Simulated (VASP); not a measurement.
# Re (P6_3/mmc) in VASP: settings compared

The runs below take Re through single point, with LDA, PBE.

All numbers are computed with VASP 6.6.1; they aren't measurements. Logs are shortened: lines on timing, memory, paths and dates and some standing lists are left out, and cuts for length are marked.

## Step 1: The cell of the first run

It takes space group P6_3/mmc (No. 194, hexagonal). The conventional cell has a = 2.761 Å, b = 2.761 Å, c = 4.458 Å, α = 90.00°, β = 90.00°, γ = 120.00°. Within 3.6 Å of Re (site symmetry -6m2) lie 12 Re at 2.74 to 2.76 Å.

## Step 2: Single point, LDA

File INCAR:

```
SYSTEM = Re
PREC     = Accurate       ! precision mode
ENCUT    = 520            ! plane-wave cutoff, eV
EDIFF    = 1E-6           ! SCF threshold, eV
ISMEAR   = -1             ! smearing method
SIGMA    = 0.08           ! smearing width, eV
LREAL    = .FALSE.        ! projectors in reciprocal space
LASPH    = .TRUE.         ! aspherical terms in the spheres
NELM     = 60             ! most SCF steps
ALGO     = Normal         ! electronic algorithm
ISIF     = 2              ! what is computed and relaxed
LWAVE    = .FALSE.        ! write WAVECAR
LCHARG   = .FALSE.        ! write CHGCAR
GGA      = CA             ! functional
NBANDS   = 14             ! bands
```

File KPOINTS:

```
Automatic mesh
0
G
  18 18 8
  0 0 0
```

File POSCAR:

```
Re
1.0
    2.7608000000      0.0000000000      0.0000000000
   -1.3804000000      2.3909229348      0.0000000000
    0.0000000000      0.0000000000      4.4582000000
Re
2
Direct
    0.3333333333      0.6666666667      0.2500000000
    0.6666666667      0.3333333333      0.7500000000
```

Potentials or basis: VASP PAW LDA potentials, release 64 (Re).

Started as:

```sh
$ cat potpaw_LDA.64/Re/POTCAR > POTCAR
$ mpirun -np 1 vasp_std > vasp.out
```

OUTCAR:

```text
SYSTEM = Re
   PREC = Accurate
   ENCUT = 520
   EDIFF = 1E-6
   ISMEAR = -1
   LREAL = .FALSE.
   LASPH = .TRUE.
   NELM = 60
   ISIF = 2
   GGA = CA

 ion  position               nearest neighbor table
   1  0.333  0.667  0.250-   2 2.74   2 2.74   2 2.74   2 2.74   2 2.74   2 2.74
   2  0.667  0.333  0.750-   1 2.74   1 2.74   1 2.74   1 2.74   1 2.74   1 2.74

  LATTYP: Found a hexagonal cell.
 ALAT       =     2.7608000000
 C/A-ratio  =     1.6148217908

  Lattice vectors:

 A1 = (   2.7608000000,   0.0000000000,   0.0000000000)
 A2 = (  -1.3804000000,   2.3909229348,   0.0000000000)
 A3 = (   0.0000000000,   0.0000000000,   4.4582000000)

Analysis of symmetry for initial positions (statically):
=====================================================================
 Subroutine PRICEL returns:
 Original cell was already a primitive cell.

 Routine SETGRP: Setting up the symmetry group for a
 hexagonal supercell.

 Subroutine GETGRP returns: Found 24 space group operations
 (whereof 12 operations were pure point group operations)
 out of a pool of 24 trial point group operations.

The static configuration has the point symmetry D_3d.
 The point group associated with its full space group is D_6h.

Analysis of symmetry for dynamics (positions and initial velocities):
=====================================================================
 Subroutine PRICEL returns:
 Original cell was already a primitive cell.

 Routine SETGRP: Setting up the symmetry group for a
 hexagonal supercell.

 Subroutine GETGRP returns: Found 24 space group operations
 (whereof 12 operations were pure point group operations)
 out of a pool of 24 trial point group operations.

The dynamic configuration has the point symmetry D_3d.
 The point group associated with its full space group is D_6h.

 Subroutine INISYM returns: Found 24 space group operations
 (whereof 12 operations are pure point group operations),
 and found     1 'primitive' translations

----------------------------------------------------------------------------------------

                                     Primitive cell

  volume of cell :      29.4280

  direct lattice vectors                    reciprocal lattice vectors
     2.760800000  0.000000000  0.000000000     0.362213851  0.209124264  0.000000000
    -1.380400000  2.390922935  0.000000000     0.000000000  0.418248529  0.000000000
     0.000000000  0.000000000  4.458200000     0.000000000  0.000000000  0.224305774

  length of vectors
     2.760800000  2.760800000  4.458200000     0.418248529  0.418248529  0.224305774

  position of ions in fractional coordinates (direct lattice)
     0.333333333  0.666666667  0.250000000
     0.666666667  0.333333333  0.750000000

  ion indices of the primitive-cell ions
   primitive index   ion index
                 1           1
                 2           2

----------------------------------------------------------------------------------------

 KPOINTS: Automatic mesh

Automatic generation of k-mesh.
 Grid dimensions read from file:
 generate k-points for:   18   18    8

 Generating k-lattice:

  Cartesian coordinates                     Fractional coordinates (reciprocal lattice)
     0.020122992  0.011618015  0.000000000     0.055555556 -0.000000000  0.000000000
     0.000000000  0.023236029  0.000000000     0.000000000  0.055555556  0.000000000
     0.000000000  0.000000000  0.028038222     0.000000000  0.000000000  0.125000000

  Length of vectors
     0.023236029  0.023236029  0.028038222

  Shift w.r.t. Gamma in fractional coordinates (k-lattice)
     0.000000000  0.000000000  0.000000000

 Subroutine IBZKPT returns following result:
 ===========================================

 Found    185 irreducible k-points:

 Following reciprocal coordinates:
            Coordinates               Weight
  0.000000  0.000000  0.000000      1.000000
  0.055556 -0.000000  0.000000      6.000000
  0.111111 -0.000000  0.000000      6.000000
  0.166667 -0.000000  0.000000      6.000000
  0.222222 -0.000000  0.000000      6.000000
  0.277778 -0.000000  0.000000      6.000000
[... 16 lines left out ...]
  0.333333  0.111111  0.000000     12.000000
  0.388889  0.111111  0.000000     12.000000
 [... further k-points ...]
   k-points           NKPTS =    185   k-points in BZ     NKDIM =    185   number of bands    NBANDS=     14
   number of dos      NEDOS =    301   number of ions     NIONS =      2
   total plane-waves  NPLWV =  20736
   dimension x,y,z NGX =    24 NGY =   24 NGZ =   36
   dimension x,y,z NGXF=    48 NGYF=   48 NGZF=   72
   ions per type =               2
   NGX,Y,Z   is equivalent  to a cutoff of  14.45, 14.45, 13.42 a.u.
   NGXF,Y,Z  is equivalent  to a cutoff of  28.90, 28.90, 26.85 a.u.
 SYSTEM =  Re
   PREC   = accura    normal or accurate (medium, high low for compatibility)
   ISTART =      0    job   : 0-new  1-cont  2-samecut
   ICHARG =      2    charge: 1-file 2-atom 10-const
   ISPIN  =      1    spin polarized calculation?
   LNONCOLLINEAR =      F non collinear calculations
   LSORBIT =      F    spin-orbit coupling
   LASPH  =      T    aspherical Exc in radial PAW
   ENCUT  =  520.0 eV  38.22 Ry    6.18 a.u.   5.13  5.13  8.29*2*pi/ulx,y,z
   NELM   =     60;   NELMIN=  2; NELMDL= -5     # of ELM steps
   EDIFF  = 0.1E-05   stopping-criterion for ELM
   LREAL  =      F    real-space projection
   EDIFFG = 0.1E-04   stopping-criterion for IOM
   NSW    =      0    number of steps for IOM
   IBRION =     -1    ionic relax: 0-MD 1-quasi-New 2-CG
   NFREE  =      0    steps in history (QN), initial steepest desc. (CG)
   ISIF   =      2    stress and relaxation
   ISYM   =      2    0-nonsym 1-usesym 2-fastsym
   POTIM  = 0.5000    time-step for ionic-motion
   TEBEG  =    0.0;   TEEND  =   0.0 temperature during run
   PSTRESS=    0.0 pullay stress
   NELECT =      14.0000    total number of electrons
   NUPDOWN=      -1.0000    fix difference up-down
   EMIN   =  10.00;   EMAX   =-10.00  energy-range for DOS
   EFERMI =   0.00;   METHOD = LEGACY
   ISMEAR =    -1;   SIGMA  =   0.08  broadening in eV -4-tet -1-fermi 0-gaus
   EFERMI_NEDOS =   21; number of points for ismear=-14 and -15
   IALGO  =     38    algorithm
   IMIX   =      4    mixing-type and parameters
     AMIX     =   0.40;   BMIX     =  1.00
     AMIX_MAG =   1.60;   BMIX_MAG =  1.00
  volume/ion in A,a.u.               =      14.71        99.29
  Fermi-wavevector in a.u.,A,eV,Ry     =   1.278000  2.415070 22.222174  1.633284
  Thomas-Fermi vector in A             =   2.410568
   LORBIT       =      0    0 simple, 1 ext, 2 COOP (PROOUT), +10 PAW based schemes
   GGA     = CA    functional components
   LHFCALC =     F    Hartree Fock is set to
   AEXX    =    0.0000 exact exchange contribution
   IVDW    =     0    specifies the selected vdW correction
   LEPSILON=     F    determine dielectric tensor
   LRPA    =     F    only Hartree local field effects (RPA)
 non-spin polarized calculation
  energy-cutoff  :      520.00
  volume of cell :       29.43
 maximum number of plane-waves:       808
 NGX is ok and might be reduce to    24
   NGX = 11   NGY = 11   NGZ = 17

 number of electron      14.0000000 magnetization

 Free energy of the ion-electron system (eV)
  ---------------------------------------------------
  ext. energy  EPLUGINS =         0.00000000
  ---------------------------------------------------
  free energy    TOTEN  =       -27.52603123 eV

  energy without entropy =      -27.48936580  energy(sigma->0) =      -27.50769852

 E-fermi :   7.8398     XC(G=0): -13.8418

 val. band max:        7.8370269897   @ k =   0.1667   0.1111   0.0000
 cond. band min:       7.8508676017   @ k =   0.1111   0.1111   0.0000
 fundamental gap:      0.0138406121
 Fermi energy:         7.8398477588

 k-point     1 :       0.0000    0.0000    0.0000
  band No.  band energies     occupation
      1      -1.9471      2.00000
      2       1.2390      2.00000
      3       6.2434      2.00000
      4       6.2434      2.00000
      5       6.2442      2.00000
      6       7.0791      1.99985
      7       7.0791      1.99985
      8       8.0088      0.21583
      9       8.0088      0.21583
     10       8.5904      0.00017
     11      11.1937      0.00000
     12      11.1937      0.00000
     13      17.8741      0.00000
     14      22.0628      0.00000

 k-point     2 :       0.0556   -0.0000    0.0000
  band No.  band energies     occupation
      1      -1.8198      2.00000
      2       1.3590      2.00000
      3       5.8787      2.00000
      4       6.3597      2.00000
      5       6.5675      2.00000
      6       6.9881      1.99995
      7       7.1891      1.99941
      8       7.7804      1.35533
      9       7.9096      0.58973
     10       8.2153      0.01816
     11      11.2614      0.00000
     12      11.8044      0.00000
     13      17.8690      0.00000
     14      22.3470      0.00000

 k-point     3 :       0.1111   -0.0000    0.0000
  band No.  band energies     occupation
      1      -1.4491      2.00000
      2       1.6964      2.00000
      3       5.4543      2.00000
      4       6.6886      2.00000
      5       6.7045      2.00000
      6       6.8955      1.99999
      7       6.9764      1.99996
      8       7.5143      1.96639
      9       7.6489      1.83168
     10       7.9175      0.54934
     11      11.4306      0.00000
     12      13.0209      0.00000
     13      17.8246      0.00000
     14      23.1326      0.00000
[... 324 lines left out ...]
 k-point    23 :       0.3333    0.1111    0.0000
  band No.  band energies     occupation
      1       2.0990      2.00000
      2       2.5575      2.00000
      3       2.9929      2.00000
      4       5.1841      2.00000
      5       5.7731      2.00000
      6       6.7034      2.00000
      7       6.8815      1.99999
      8      10.1059      0.00000
      9      11.1511      0.00000
     10      11.9013      0.00000
     11      12.4900      0.00000
     12      17.4064      0.00000
     13      18.0521      0.00000
     14      20.1762      0.00000

 k-point    24 :       0.3889    0.1111    0.0000
  band No.  band energies     occupation
      1       2.2860      2.00000
      2       2.4087      2.00000
      3       2.7229      2.00000
      4       5.6187      2.00000
      5       5.7435      2.00000
      6       6.4782      2.00000
      7       7.2184      1.99915
      8      11.0392      0.00000
      9      11.6330      0.00000
     10      11.9212      0.00000
     11      13.4958      0.00000
     12      16.2903      0.00000
     13      18.0614      0.00000
     14      19.1456      0.00000

 [... further k-points ...]
[... 5 lines left out ...]
  --------------------------------------------------------------------------------------
  -------------------------------------------------------------------------------------
  Total       -1.5629844     -1.5629844     -1.6869491      0.0000000      0.0000000      0.0000000
  in kB      -85.0952191    -85.0952191    -91.8443587      0.0000000      0.0000000      0.0000000
  external PRESSURE =     -87.3449323 kB  Pullay stress =       0.0000000 kB

 VOLUME and BASIS-vectors are now :
 -----------------------------------------------------------------------------
  energy-cutoff  :      520.00
  volume of cell :       29.43
      direct lattice vectors                 reciprocal lattice vectors
     2.760800000  0.000000000  0.000000000     0.362213851  0.209124264  0.000000000
    -1.380400000  2.390922935  0.000000000     0.000000000  0.418248529  0.000000000
     0.000000000  0.000000000  4.458200000     0.000000000  0.000000000  0.224305774

 POSITION                                       TOTAL-FORCE (eV/Angst)
 -----------------------------------------------------------------------------------
     -0.00000      1.59395      1.11455         0.000000     -0.000000      0.000000
      1.38040      0.79697      3.34365         0.000000      0.000000      0.000000
 -----------------------------------------------------------------------------------
    total drift:                               -0.000000      0.000000     -0.000000

  FREE ENERGIE OF THE ION-ELECTRON SYSTEM (eV)
  ---------------------------------------------------
  free  energy   TOTEN  =       -27.5260312345 eV

  energy  without entropy=      -27.4893658027  energy(sigma->0) =      -27.50769852
```

It took 69 s on 1 thread of Intel Xeon 8259CL, shared host; peak memory 0.19 GiB.

Results:

* Free energy: -27.5260 eV
* Pressure: -8.7 GPa
* Band gap on the k mesh: zero (bands 7 and 8 overlap by 3.28 eV)

Caveat: the cell stands under tension; spin-orbit coupling is left out, which moves the levels of the heavy elements.

(Part 1 of 2 ends here.)
